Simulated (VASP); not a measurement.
LiInPt: single point with r2SCAN

Crystal: LiInPt.

```
Li In Pt
1.0
     4.58315    0.00000    0.00000
    -2.29158    3.96913    0.00000
     0.00000    0.00000    3.01488
Li In Pt
1 1 1
Cartesian
  0.0000 0.0000 0.0000
  0.0000 2.6461 1.5074
  2.2916 1.3230 0.0000
```

```
Program                : VASP 6.6.1
Task                   : single point
Functional             : r2SCAN
Potentials or basis    : VASP PAW PBE potentials, release 64 (Li_sv, In_d, Pt)
Cutoff                 : 520 eV
k mesh                 : 8 × 8 × 10
Occupations            : fermi-dirac, width 0.1 eV
Spin                   : no spin polarisation
Dipole correction      : no
Further INCAR settings : ALGO = Normal; EDIFF = 1e-06; NBANDS = 20
```

```
Band gap on the k mesh : zero (band 13 reaches 9.47 eV, above the bottom of band 14 at 5.10 eV)
```

Levels at points of the mesh, in eV from the Fermi level:
```csv
k point,band 11,band 12,band 13,band 14,band 15,band 16
"(0.00, 0.00, 0.00)",-1.63,-1.63,2.11,2.11,2.62,4.47
"(0.50, 0.00, 0.00)",-2.68,-1.77,-1.63,-1.15,3.32,10.06
"(0.00, 0.00, 0.50)",-2.70,-2.70,0.48,5.12,5.12,6.00
"(0.50, 0.00, 0.50)",-2.26,-1.43,-0.80,1.16,2.01,4.20
```

Run time: 2.2 min on 1 thread of Intel(R) Xeon(R) Platinum 8559C (Emerald Rapids), on a shared host, peak memory 0.23 GiB.

Caveat: spin-orbit coupling is left out, which moves the levels of the heavy elements.
